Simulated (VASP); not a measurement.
# TaBeB (P-6m2) in VASP: vibrations by perturbation theory with PBEsol

Aim: the vibrations by perturbation theory of TaBeB with PBEsol.

Program: VASP 6.6.1. These are calculated values, not measurements. Logs are shortened: lines on timing, memory, paths and dates and some standing lists are left out, and cuts for length are marked.

## (1) The cell of the first run

Symmetry: P-6m2, No. 187, hexagonal system. Conventional cell: a = 3.250 Å, b = 3.250 Å, c = 3.246 Å, α = 90.00°, β = 90.00°, γ = 120.00°. Ta (site symmetry -6m2) has 6 Be at 2.48 Å and 6 B at 2.48 Å and 8 Ta at 3.25 Å within 3.3 Å. Be (site symmetry -6m2) has 3 B at 1.88 Å and 6 Ta at 2.48 Å within 2.5 Å. Within 2.5 Å of B (site symmetry -6m2) lie 3 Be at 1.88 Å and 6 Ta at 2.48 Å.

## (2) Vibrations by perturbation theory, PBEsol

The input, INCAR:

```
SYSTEM = TaBeB
  PREC = Accurate
  ENCUT = 520
  EDIFF = 1E-8
  ISMEAR = 1
  SIGMA = 0.1
  LREAL = .False.
  LASPH = .True.
  NELM = 100
  ALGO = Normal
  ISIF = 2
  LWAVE = .False.
  LCHARG = .False.
  GGA = PS
  NBANDS = 15
  IBRION = 8
  NSW = 1
```

The input, KPOINTS:

```
Automatic mesh
0
Gamma
  10 10 9
  0 0 0
```

The input, POSCAR:

```
TaBeB
1.0
    3.2499040000      0.0000000000      0.0000000000
   -1.6249520000      2.8145000000      0.0000000000
    0.0000000000      0.0000000000      3.2461030000
Ta Be B
1 1 1
Direct
    0.3333333333      0.6666666667      0.0000000000
    0.6666666667      0.3333333333      0.5000000000
    0.0000000000      0.0000000000      0.5000000000
```

Potentials or basis: VASP PAW PBE potentials, release 64 (Ta_pv, Be, B).

Started as:

```sh
$ cat potpaw_PBE.64/Ta_pv/POTCAR potpaw_PBE.64/Be/POTCAR potpaw_PBE.64/B/POTCAR > POTCAR
$ mpirun -np 1 vasp_std > vasp.out
```

OUTCAR:

```text
SYSTEM = TaBeB
   PREC = Accurate
   ENCUT = 520
   EDIFF = 1E-8
   ISMEAR = 1
   LREAL = .False.
   LASPH = .True.
   NELM = 100
   ISIF = 2
   GGA = PS
   IBRION = 8
   NSW = 1

 ion  position               nearest neighbor table
   1  0.333  0.667  0.000-   3 2.48   3 2.48   2 2.48   2 2.48   3 2.48   3 2.48   2 2.48   2 2.48
                             2 2.48   2 2.48   3 2.48   3 2.48
   2  0.667  0.333  0.500-   3 1.88   3 1.88   3 1.88   1 2.48   1 2.48   1 2.48   1 2.48   1 2.48
                             1 2.48
   3  0.000  0.000  0.500-   2 1.88   2 1.88   2 1.88   1 2.48   1 2.48   1 2.48   1 2.48   1 2.48
                             1 2.48

  LATTYP: Found a hexagonal cell.
 ALAT       =     3.2499040000
 C/A-ratio  =     0.9988304270

  Lattice vectors:

 A1 = (   3.2499040000,   0.0000000000,   0.0000000000)
 A2 = (  -1.6249520000,   2.8145000000,   0.0000000000)
 A3 = (   0.0000000000,   0.0000000000,   3.2461030000)

Analysis of symmetry for initial positions (statically):
=====================================================================
 Subroutine PRICEL returns:
 Original cell was already a primitive cell.

 Routine SETGRP: Setting up the symmetry group for a
 hexagonal supercell.

 Subroutine GETGRP returns: Found 12 space group operations
 (whereof 12 operations were pure point group operations)
 out of a pool of 24 trial point group operations.

The static configuration has the point symmetry D_3h.

Analysis of symmetry for dynamics (positions and initial velocities):
=====================================================================
 Subroutine PRICEL returns:
 Original cell was already a primitive cell.

 Routine SETGRP: Setting up the symmetry group for a
 hexagonal supercell.

 Subroutine GETGRP returns: Found 12 space group operations
 (whereof 12 operations were pure point group operations)
 out of a pool of 24 trial point group operations.

The dynamic configuration has the point symmetry D_3h.

 Subroutine INISYM returns: Found 12 space group operations
 (whereof 12 operations are pure point group operations),
 and found     1 'primitive' translations

----------------------------------------------------------------------------------------

                                     Primitive cell

  volume of cell :      29.6916

  direct lattice vectors                    reciprocal lattice vectors
     3.249904000  0.000000000  0.000000000     0.307701397  0.177651448  0.000000000
    -1.624952000  2.814500000  0.000000000     0.000000000  0.355302896  0.000000000
     0.000000000  0.000000000  3.246103000     0.000000000  0.000000000  0.308061697

  length of vectors
     3.249904000  3.249904499  3.246103000     0.355302950  0.355302896  0.308061697

  position of ions in fractional coordinates (direct lattice)
     0.333333333  0.666666667  0.000000000
     0.666666667  0.333333333  0.500000000
     0.000000000  0.000000000  0.500000000

  ion indices of the primitive-cell ions
   primitive index   ion index
                 1           1
                 2           2
                 3           3

----------------------------------------------------------------------------------------

 KPOINTS: Automatic mesh

Automatic generation of k-mesh.
 Grid dimensions read from file:
 generate k-points for:   10   10    9

 Generating k-lattice:

[... 108 lines left out ...]

  energy without entropy =      -25.68044262  energy(sigma->0) =      -25.68038936

 E-fermi :   7.0065     XC(G=0): -12.5961

 val. band max:        6.9799177559   @ k =   0.4000   0.2000   0.0000
 cond. band min:       7.0394829331   @ k =   0.4000   0.2000   0.0000
 fundamental gap:      0.0595651772
 Fermi energy:         7.0064981201

 k-point     1 :       0.0000    0.0000    0.0000
  band No.  band energies     occupation
      1     -27.3257      2.00000
      2     -27.1786      2.00000
      3     -27.1786      2.00000
      4      -4.7752      2.00000
      5       4.0949      2.00000
      6       4.3656      2.00000
      7       4.3656      2.00000
      8       6.6683      2.00002
      9       9.7398      0.00000
     10       9.7398      0.00000
     11      12.0443      0.00000
     12      12.0443      0.00000
     13      13.0246      0.00000
     14      14.1557      0.00000
[... 401 lines left out ...]
      2     -27.3028      2.00000
      3     -27.2869      2.00000
      4      -1.6048      2.00000
      5       0.5971      2.00000
      6       3.4948      2.00000
      7       4.4430      2.00000
      8       5.3879      2.00000
      9       8.7713     -0.00000
     10      10.3628      0.00000
     11      11.0388      0.00000
     12      12.2561      0.00000
     13      15.2252      0.00000
     14      16.9165      0.00000
     15      18.5029      0.00000

 [... further k-points ...]

------------------------ aborting loop because EDIFF is reached ----------------------------------------

  FORCE on cell =-STRESS in cart. coord.  units (eV):
  Direction    XX          YY          ZZ          XY          YZ          ZX
  --------------------------------------------------------------------------------------
  -------------------------------------------------------------------------------------
  Total       -0.4665375     -0.4665377     -0.6280164      0.0000000      0.0000000      0.0000000
  in kB      -25.1746271    -25.1746374    -33.8881195      0.0000000      0.0000000      0.0000000
  external PRESSURE =     -28.0791280 kB  Pullay stress =       0.0000000 kB

 VOLUME and BASIS-vectors are now :
 -----------------------------------------------------------------------------
  energy-cutoff  :      520.00
  volume of cell :       29.69
      direct lattice vectors                 reciprocal lattice vectors
     3.249904000  0.000000000  0.000000000     0.307701397  0.177651448  0.000000000
    -1.624952000  2.814500000  0.000000000     0.000000000  0.355302896  0.000000000
     0.000000000  0.000000000  3.246103000     0.000000000  0.000000000  0.308061697

 POSITION                                       TOTAL-FORCE (eV/Angst)
 -----------------------------------------------------------------------------------
     -0.00000      1.87633      0.00000         0.000000      0.000000      0.000000
      1.62495      0.93817      1.62305         0.000000      0.000000      0.000000
      0.00000      0.00000      1.62305        -0.000000     -0.000000      0.000000
 -----------------------------------------------------------------------------------
    total drift:                                0.000000      0.000000     -0.000000

  FREE ENERGIE OF THE ION-ELECTRON SYSTEM (eV)
  ---------------------------------------------------
  free  energy   TOTEN  =       -25.6803627379 eV

  energy  without entropy=      -25.6804426174  energy(sigma->0) =      -25.68038936

[... ionic steps 2 to 9 ...]

--------------------------------------- Ionic step       10  -------------------------------------------

------------------------ aborting loop because EDIFF is reached ----------------------------------------

[... ionic steps 11 to 11 ...]

--------------------------------------- Ionic step       12  -------------------------------------------

 Free energy of the ion-electron system (eV)
  ---------------------------------------------------
  ---------------------------------------------------
  free energy    TOTEN  =        -0.04359311 eV

  energy without entropy =       -0.04359311

------------------------ aborting loop because EDIFF is reached ----------------------------------------

 INTERNAL STRAIN TENSOR  FOR ION    3  DIRECTION 3   (eV/Angst):
 -----------------------------------------------------------------------------
     0.00564  0.00000 -0.00000
     0.00000  0.00564 -0.00000
     0.00000 -0.00000 -0.00599

 INTERNAL STRAIN TENSOR FOR ION    3 for displacements in x,y,z  (eV/Angst):
          X           Y           Z          XY          YZ          ZX
  --------------------------------------------------------------------------------
  x     0.00000    -0.00000     0.00000     7.06292     0.00000     0.00000
  y     7.06292    -7.06292     0.00000     0.00000     0.00000     0.00000
  z     0.00000     0.00000     0.00000     0.00000     0.00000     0.00000

 SECOND DERIVATIVES (NOT SYMMETRIZED)
 ------------------------------------
               1X          1Y          1Z          2X          2Y          2Z          3X          3Y          3Z
  1X   -15.113185    0.000000    0.000000    7.898206    0.000000    0.000000    7.214980    0.000000    0.000000
  1Y     0.000000  -15.113191    0.000000    0.000000    7.898209    0.000000    0.000000    7.214983    0.000000
  1Z     0.000000   -0.000000  -14.552238   -0.000000    0.000000    9.479697    0.000000    0.000000    5.072541
  2X     7.906899    0.000000    0.000000  -16.580345    0.000000    0.000000    8.673446    0.000000    0.000000
  2Y     0.000000    7.906902    0.000000    0.000000  -16.580352    0.000000    0.000000    8.673450    0.000000
  2Z    -0.000000   -0.000000    9.465157    0.000000    0.000000  -10.451189    0.000000    0.000000    0.986032
  3X     7.206042    0.000000    0.000000    8.681408    0.000000    0.000000  -15.887449    0.000000    0.000000
  3Y     0.000000    7.206044    0.000000   -0.000000    8.681411    0.000000    0.000000  -15.887456    0.000000
  3Z     0.000000   -0.000000    5.072027    0.000000    0.000000    0.975102    0.000000    0.000000   -6.047129

 Eigenvectors and eigenvalues of the dynamical matrix
 ----------------------------------------------------

   1 f  =   24.983509 THz   156.976019 2PiTHz  833.360168 cm-1   103.323446 meV
             X         Y         Z           dx          dy          dz
     -0.000000  1.876333  0.000000    -0.000000    0.020208   -0.000000
      1.624952  0.938167  1.623052     0.000000   -0.778126   -0.000000
      0.000000  0.000000  1.623052    -0.000000    0.627783   -0.000000
[... 43 lines left out ...]
   9 f/i=    0.002734 THz     0.017176 2PiTHz    0.091185 cm-1     0.011305 meV
             X         Y         Z           dx          dy          dz
     -0.000000  1.876333  0.000000    -0.000000    0.000000    0.949286
      1.624952  0.938167  1.623052    -0.000000    0.000000    0.211919
      0.000000  0.000000  1.623052    -0.000000    0.000000    0.232264

--------------------------------------------------------------------------------------------------------

 ELASTIC MODULI CONTR FROM IONIC RELAXATION (kBar)
 Direction    XX          YY          ZZ          XY          YZ          ZX
 --------------------------------------------------------------------------------
 XX        -193.0088    193.0089      0.0000      0.0000      0.0000      0.0000
 YY         193.0089   -193.0090      0.0000     -0.0000      0.0000      0.0000
 ZZ           0.0000      0.0000      0.0000      0.0000      0.0000      0.0000
 XY           0.0000     -0.0000      0.0000   -193.0089      0.0000      0.0000
 YZ           0.0000      0.0000      0.0000      0.0000      0.0000      0.0000
 ZX           0.0000      0.0000      0.0000      0.0000      0.0000      0.0000
 --------------------------------------------------------------------------------
```

Wall time 13 min (1 thread of Intel Xeon 8259CL, shared host); peak memory 0.45 GiB.

Results:

```yaml
Highest_phonon_frequency_at_Γ: 833 cm⁻¹
```

Phonon frequencies in cm⁻¹ (negative: imaginary):
```
              q point                    frequencies
(0.000, 0.000, 0.000)  0 0 0 398 478 478 575 833 833
```

Caveat: the cell stands under pressure or tension, which shifts response properties; the PAW data sets were made with another functional, which shifts forces and pressure a little; spin-orbit coupling is left out, which moves the levels of the heavy elements.
